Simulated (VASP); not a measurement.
# CdPd (P4/mmm) in VASP: a series of runs

One crystal, CdPd, is run at these levels: PBEsol, r2SCAN; tasks: single point.

All numbers are computed with VASP 6.6.1; they aren't measurements. Logs are shortened: lines on timing, memory, paths and dates and some standing lists are left out, and cuts for length are marked.

### Step 1. The structure

Symmetry: P4/mmm, No. 123, tetragonal system. Conventional cell: a = 3.028 Å, b = 3.028 Å, c = 3.631 Å, α = 90.00°, β = 90.00°, γ = 90.00°. Cd (site symmetry 4/mmm) is surrounded by 8 Pd at 2.81 Å and 4 Cd at 3.03 Å. Pd (site symmetry 4/mmm) has 8 Cd at 2.81 Å and 4 Pd at 3.03 Å as nearest neighbours.

### Step 2. Single point, PBEsol

Contents of INCAR:

```
PREC = Accurate ; ENCUT = 520
EDIFF = 1E-6 ; ISMEAR = -1
SIGMA = 0.1 ; LREAL = F
LASPH = T ; NELM = 100
ALGO = Normal ; ISIF = 2
LWAVE = F ; LCHARG = F
GGA = PS ; NBANDS = 18
```

Contents of KPOINTS:

```
Automatic mesh
0
Gamma
  7 7 6
```

Contents of POSCAR:

```
CdPd
1.0
    3.0276000000      0.0000000000      0.0000000000
    0.0000000000      3.0276000000      0.0000000000
    0.0000000000      0.0000000000      3.6310000000
Cd Pd
1 1
Direct
    0.0000000000      0.0000000000      0.0000000000
    0.5000000000      0.5000000000      0.5000000000
```

Potentials or basis: VASP PAW PBE potentials, release 64 (Cd, Pd).

Command:

```bash
$ cat potpaw_PBE.64/Cd/POTCAR potpaw_PBE.64/Pd/POTCAR > POTCAR
$ mpirun -np 1 vasp_std > vasp.out
```

OUTCAR:

```text
PREC = Accurate
   ENCUT = 520
   EDIFF = 1E-6
   ISMEAR = -1
   LREAL = F
   LASPH = T
   NELM = 100
   ISIF = 2
   GGA = PS

 ion  position               nearest neighbor table
   1  0.000  0.000  0.000-   2 2.81   2 2.81   2 2.81   2 2.81   2 2.81   2 2.81   2 2.81   2 2.81

   2  0.500  0.500  0.500-   1 2.81   1 2.81   1 2.81   1 2.81   1 2.81   1 2.81   1 2.81   1 2.81

  LATTYP: Found a simple tetragonal cell.
 ALAT       =     3.0276000000
 C/A-ratio  =     1.1992997754

  Lattice vectors:

 A1 = (   3.0276000000,   0.0000000000,   0.0000000000)
 A2 = (   0.0000000000,   3.0276000000,   0.0000000000)
 A3 = (   0.0000000000,   0.0000000000,   3.6310000000)

Analysis of symmetry for initial positions (statically):
=====================================================================
 Subroutine PRICEL returns:
 Original cell was already a primitive cell.

 Routine SETGRP: Setting up the symmetry group for a
 simple tetragonal supercell.

 Subroutine GETGRP returns: Found 16 space group operations
 (whereof 16 operations were pure point group operations)
 out of a pool of 16 trial point group operations.

The static configuration has the point symmetry D_4h.

Analysis of symmetry for dynamics (positions and initial velocities):
=====================================================================
 Subroutine PRICEL returns:
 Original cell was already a primitive cell.

 Routine SETGRP: Setting up the symmetry group for a
 simple tetragonal supercell.

 Subroutine GETGRP returns: Found 16 space group operations
 (whereof 16 operations were pure point group operations)
 out of a pool of 16 trial point group operations.

The dynamic configuration has the point symmetry D_4h.

 Subroutine INISYM returns: Found 16 space group operations
 (whereof 16 operations are pure point group operations),
 and found     1 'primitive' translations

----------------------------------------------------------------------------------------

                                     Primitive cell

  volume of cell :      33.2831

  direct lattice vectors                    reciprocal lattice vectors
     3.027600000  0.000000000  0.000000000     0.330294623  0.000000000  0.000000000
     0.000000000  3.027600000  0.000000000     0.000000000  0.330294623  0.000000000
     0.000000000  0.000000000  3.631000000     0.000000000  0.000000000  0.275406224

  length of vectors
     3.027600000  3.027600000  3.631000000     0.330294623  0.330294623  0.275406224

  position of ions in fractional coordinates (direct lattice)
     0.000000000  0.000000000  0.000000000
     0.500000000  0.500000000  0.500000000

  ion indices of the primitive-cell ions
   primitive index   ion index
                 1           1
                 2           2

----------------------------------------------------------------------------------------

 KPOINTS: Automatic mesh

Automatic generation of k-mesh.
 Grid dimensions read from file:
 generate k-points for:    7    7    6

 Generating k-lattice:

  Cartesian coordinates                     Fractional coordinates (reciprocal lattice)
     0.047184946  0.000000000  0.000000000     0.142857143  0.000000000  0.000000000
     0.000000000  0.047184946  0.000000000     0.000000000  0.142857143  0.000000000
     0.000000000  0.000000000  0.045901037     0.000000000  0.000000000  0.166666667

  Length of vectors
     0.047184946  0.047184946  0.045901037

  Shift w.r.t. Gamma in fractional coordinates (k-lattice)
     0.000000000  0.000000000  0.000000000

 Subroutine IBZKPT returns following result:
 ===========================================

 Found     40 irreducible k-points:

 Following reciprocal coordinates:
            Coordinates               Weight
  0.000000  0.000000  0.000000      1.000000
  0.142857  0.000000  0.000000      4.000000
  0.285714  0.000000  0.000000      4.000000
  0.428571  0.000000  0.000000      4.000000
  0.142857  0.142857  0.000000      4.000000
  0.285714  0.142857  0.000000      8.000000
[... 16 lines left out ...]
  0.285714  0.000000  0.333333      8.000000
  0.428571  0.000000  0.333333      8.000000
 [... further k-points ...]
   k-points           NKPTS =     40   k-points in BZ     NKDIM =     40   number of bands    NBANDS=     18
   number of dos      NEDOS =    301   number of ions     NIONS =      2
   total plane-waves  NPLWV =  16128
   dimension x,y,z NGX =    24 NGY =   24 NGZ =   28
   dimension x,y,z NGXF=    48 NGYF=   48 NGZF=   56
   ions per type =               1   1
   NGX,Y,Z   is equivalent  to a cutoff of  13.18, 13.18, 12.82 a.u.
   NGXF,Y,Z  is equivalent  to a cutoff of  26.36, 26.36, 25.64 a.u.
 SYSTEM =  unknown system
   PREC   = accura    normal or accurate (medium, high low for compatibility)
   ISTART =      0    job   : 0-new  1-cont  2-samecut
   ICHARG =      2    charge: 1-file 2-atom 10-const
   ISPIN  =      1    spin polarized calculation?
   LNONCOLLINEAR =      F non collinear calculations
   LSORBIT =      F    spin-orbit coupling
   LASPH  =      T    aspherical Exc in radial PAW
   ENCUT  =  520.0 eV  38.22 Ry    6.18 a.u.   5.63  5.63  6.75*2*pi/ulx,y,z
   NELM   =    100;   NELMIN=  2; NELMDL= -5     # of ELM steps
   EDIFF  = 0.1E-05   stopping-criterion for ELM
   LREAL  =      F    real-space projection
   EDIFFG = 0.1E-04   stopping-criterion for IOM
   NSW    =      0    number of steps for IOM
   IBRION =     -1    ionic relax: 0-MD 1-quasi-New 2-CG
   NFREE  =      0    steps in history (QN), initial steepest desc. (CG)
   ISIF   =      2    stress and relaxation
   ISYM   =      2    0-nonsym 1-usesym 2-fastsym
   POTIM  = 0.5000    time-step for ionic-motion
   TEBEG  =    0.0;   TEEND  =   0.0 temperature during run
   PSTRESS=    0.0 pullay stress
   NELECT =      22.0000    total number of electrons
   NUPDOWN=      -1.0000    fix difference up-down
   EMIN   =  10.00;   EMAX   =-10.00  energy-range for DOS
   EFERMI =   0.00;   METHOD = LEGACY
   ISMEAR =    -1;   SIGMA  =   0.10  broadening in eV -4-tet -1-fermi 0-gaus
   EFERMI_NEDOS =   21; number of points for ismear=-14 and -15
   IALGO  =     38    algorithm
   IMIX   =      4    mixing-type and parameters
     AMIX     =   0.40;   BMIX     =  1.00
     AMIX_MAG =   1.60;   BMIX_MAG =  1.00
  volume/ion in A,a.u.               =      16.64       112.30
  Fermi-wavevector in a.u.,A,eV,Ry     =   1.426072  2.694884 27.669896  2.033680
  Thomas-Fermi vector in A             =   2.546388
   LORBIT       =      0    0 simple, 1 ext, 2 COOP (PROOUT), +10 PAW based schemes
   GGA     = PS    functional components
   LHFCALC =     F    Hartree Fock is set to
   AEXX    =    0.0000 exact exchange contribution
   IVDW    =     0    specifies the selected vdW correction
   LEPSILON=     F    determine dielectric tensor
   LRPA    =     F    only Hartree local field effects (RPA)
 non-spin polarized calculation
  energy-cutoff  :      520.00
  volume of cell :       33.28
 maximum number of plane-waves:       910
 NGX is ok and might be reduce to    24
   NGX = 11   NGY = 11   NGZ = 13

 number of electron      21.9999995 magnetization

 Free energy of the ion-electron system (eV)
  ---------------------------------------------------
  ext. energy  EPLUGINS =         0.00000000
  ---------------------------------------------------
  free energy    TOTEN  =        -7.99560716 eV

  energy without entropy =       -7.97186904  energy(sigma->0) =       -7.98373810

 E-fermi :   6.3551     XC(G=0): -12.6369

 val. band max:        6.1535663910   @ k =   0.4286   0.1429   0.5000
 cond. band min:       6.4024438995   @ k =   0.1429   0.1429   0.3333
 fundamental gap:      0.2488775086
 Fermi energy:         6.3550895556

 k-point     1 :       0.0000    0.0000    0.0000
  band No.  band energies     occupation
      1      -3.1348      2.00000
      2      -2.9802      2.00000
      3      -2.4330      2.00000
      4      -2.0827      2.00000
      5      -2.0827      2.00000
      6      -1.8296      2.00000
[... 10 lines left out ...]
     17      21.1113      0.00000
     18      22.6388      0.00000

 k-point     2 :       0.1429    0.0000    0.0000
  band No.  band energies     occupation
      1      -3.0390      2.00000
      2      -2.8155      2.00000
      3      -2.1607      2.00000
      4      -2.0792      2.00000
      5      -2.0508      2.00000
      6      -1.8995      2.00000
[... 10 lines left out ...]
     17      22.6802      0.00000
     18      23.5573      0.00000

 k-point     3 :       0.2857    0.0000    0.0000
  band No.  band energies     occupation
      1      -2.8884      2.00000
      2      -2.4681      2.00000
      3      -2.3314      2.00000
      4      -2.0529      2.00000
      5      -1.9777      2.00000
      6      -0.9293      2.00000
[... 10 lines left out ...]
     17      21.0960      0.00000
     18      21.6573      0.00000

 k-point     4 :       0.4286    0.0000    0.0000
  band No.  band energies     occupation
      1      -2.7760      2.00000
      2      -2.4638      2.00000
      3      -2.2095      2.00000
      4      -2.1724      2.00000
      5      -1.9173      2.00000
      6       0.7634      2.00000
[... 375 lines left out ...]
      4      -2.0713      2.00000
      5      -1.8871      2.00000
      6      -0.5097      2.00000
[... 10 lines left out ...]
     17      22.0062      0.00000
     18      22.6879      0.00000

 k-point    23 :       0.2857    0.0000    0.3333
  band No.  band energies     occupation
      1      -2.8670      2.00000
      2      -2.6229      2.00000
      3      -2.1594      2.00000
      4      -2.1441      2.00000
      5      -2.0477      2.00000
      6       0.4058      2.00000
[... 10 lines left out ...]
     17      21.8269      0.00000
     18      22.8202      0.00000

 k-point    24 :       0.4286    0.0000    0.3333
  band No.  band energies     occupation
      1      -2.8495      2.00000
      2      -2.8206      2.00000
      3      -2.2781      2.00000
      4      -2.0930      2.00000
      5      -1.8783      2.00000
      6       1.4462      2.00000
[... 10 lines left out ...]
     17      21.0094      0.00000
     18      23.0613      0.00000

 [... further k-points ...]

------------------------ aborting loop because EDIFF is reached ----------------------------------------

  FORCE on cell =-STRESS in cart. coord.  units (eV):
  Direction    XX          YY          ZZ          XY          YZ          ZX
  --------------------------------------------------------------------------------------
  -------------------------------------------------------------------------------------
  Total       -0.1879485     -0.1879485      0.0928283      0.0000000      0.0000000      0.0000000
  in kB       -9.0474486     -9.0474486      4.4685613      0.0000000      0.0000000      0.0000000
  external PRESSURE =      -4.5421119 kB  Pullay stress =       0.0000000 kB

 VOLUME and BASIS-vectors are now :
 -----------------------------------------------------------------------------
  energy-cutoff  :      520.00
  volume of cell :       33.28
      direct lattice vectors                 reciprocal lattice vectors
     3.027600000  0.000000000  0.000000000     0.330294623  0.000000000  0.000000000
     0.000000000  3.027600000  0.000000000     0.000000000  0.330294623  0.000000000
     0.000000000  0.000000000  3.631000000     0.000000000  0.000000000  0.275406224

 POSITION                                       TOTAL-FORCE (eV/Angst)
 -----------------------------------------------------------------------------------
      0.00000      0.00000      0.00000         0.000000      0.000000      0.000000
      1.51380      1.51380      1.81550         0.000000      0.000000      0.000000
 -----------------------------------------------------------------------------------
    total drift:                                0.000000      0.000000     -0.000000

  FREE ENERGIE OF THE ION-ELECTRON SYSTEM (eV)
  ---------------------------------------------------
  free  energy   TOTEN  =        -7.9956071581 eV

  energy  without entropy=       -7.9718690416  energy(sigma->0) =       -7.98373810
```

Wall time 7.1 s (1 thread of Intel Xeon 6975P-C (Granite Rapids), shared host); peak memory 0.15 GiB.

What came out:

```yaml
Free_energy: -7.9956 eV
Pressure: -0.5 GPa
Band_gap_on_the_k_mesh: none (metal or under the smearing width)
```

Stress tensor (GPa, compression positive):
```
-0.90  0.00  0.00
 0.00 -0.90  0.00
 0.00  0.00  0.45
```

Levels at points of the mesh, in eV from the Fermi level:
```
           k point  band 9  band 10  band 11  band 12  band 13  band 14
(0.00, 0.00, 0.00)   -1.84    -1.84    -1.58     2.96     8.04     8.04
(0.00, 0.00, 0.50)   -2.52    -2.52    -1.82    -1.68    12.81    12.81
```

Caveat: the PAW data sets were made with another functional, which shifts forces and pressure a little.

### Step 3. Single point, r2SCAN, non-collinear spin, zero start, spin-orbit coupling

POSCAR is that of step 2.

Contents of INCAR.step1:

```
PREC     = Accurate       # precision mode
ENCUT    = 520            # plane-wave cutoff, eV
ISMEAR   = -1             # smearing method
SIGMA    = 0.1            # smearing width, eV
LREAL    = F              # projectors in reciprocal space
LASPH    = T              # aspherical terms in the spheres
NELM     = 150            # most SCF steps
MAGMOM   = 0 0 0 0 0 0    # initial moments
LSORBIT  = T              # spin-orbit coupling
GGA_COMPAT= F            
LMAXMIX  = 4              # l up to which the mixer works
NBANDS   = 34             # bands
GGA      = PE             # functional
ALGO     = Normal         # electronic algorithm
EDIFF    = 1E-4           # SCF threshold, eV
LWAVE    = T              # write WAVECAR
LCHARG   = F              # write CHGCAR
```

Contents of INCAR.step2:

```
PREC     = Accurate       # precision mode
ENCUT    = 520            # plane-wave cutoff, eV
EDIFF    = 1E-6           # SCF threshold, eV
ISMEAR   = -1             # smearing method
SIGMA    = 0.1            # smearing width, eV
LREAL    = F              # projectors in reciprocal space
LASPH    = T              # aspherical terms in the spheres
NELM     = 150            # most SCF steps
ALGO     = Normal         # electronic algorithm
ISIF     = 2              # what is computed and relaxed
LWAVE    = F              # write WAVECAR
LCHARG   = T              # write CHGCAR
MAGMOM   = 0 0 0 0 0 0    # initial moments
LORBIT   = 11             # projections on sites
LSORBIT  = T              # spin-orbit coupling
GGA_COMPAT= F            
LORBMOM  = T            
LMAXMIX  = 4              # l up to which the mixer works
METAGGA  = R2SCAN         # meta-GGA
LMIXTAU  = T            
LVHAR    = T            
NBANDS   = 34             # bands
ISTART   = 1
```

KPOINTS is that of step 2.

Potentials or basis: VASP PAW PBE potentials, release 64 (Cd, Pd).

Command:

```bash
$ cat potpaw_PBE.64/Cd/POTCAR potpaw_PBE.64/Pd/POTCAR > POTCAR
$ cp INCAR.step1 INCAR
$ mpirun -np 1 vasp_ncl > vasp.out
$ cp INCAR.step2 INCAR
$ mpirun -np 1 vasp_ncl > vasp.out
```

It took 2.4 min on 1 thread of Intel Xeon 6975P-C (Granite Rapids), shared host; peak memory 0.27 GiB.

It converged, with:

```
Free energy                                           : -44.0004 eV
Pressure                                              : 3.3 GPa
Net moment                                            : 0.00 μB per cell
Valence electrons inside the program's atomic spheres : Cd 10.40; Pd 9.48
```

Stress tensor (GPa, compression positive):
```
2.94 0.00 0.00
0.00 2.94 0.00
0.00 0.00 4.09
```

Moments on the atoms (μB; x, y, z):
```
Cd  0.00 0.00 0.00
Pd  0.00 0.00 0.00
```

Caveat: the PAW data sets were made with another functional, which shifts forces and pressure a little.
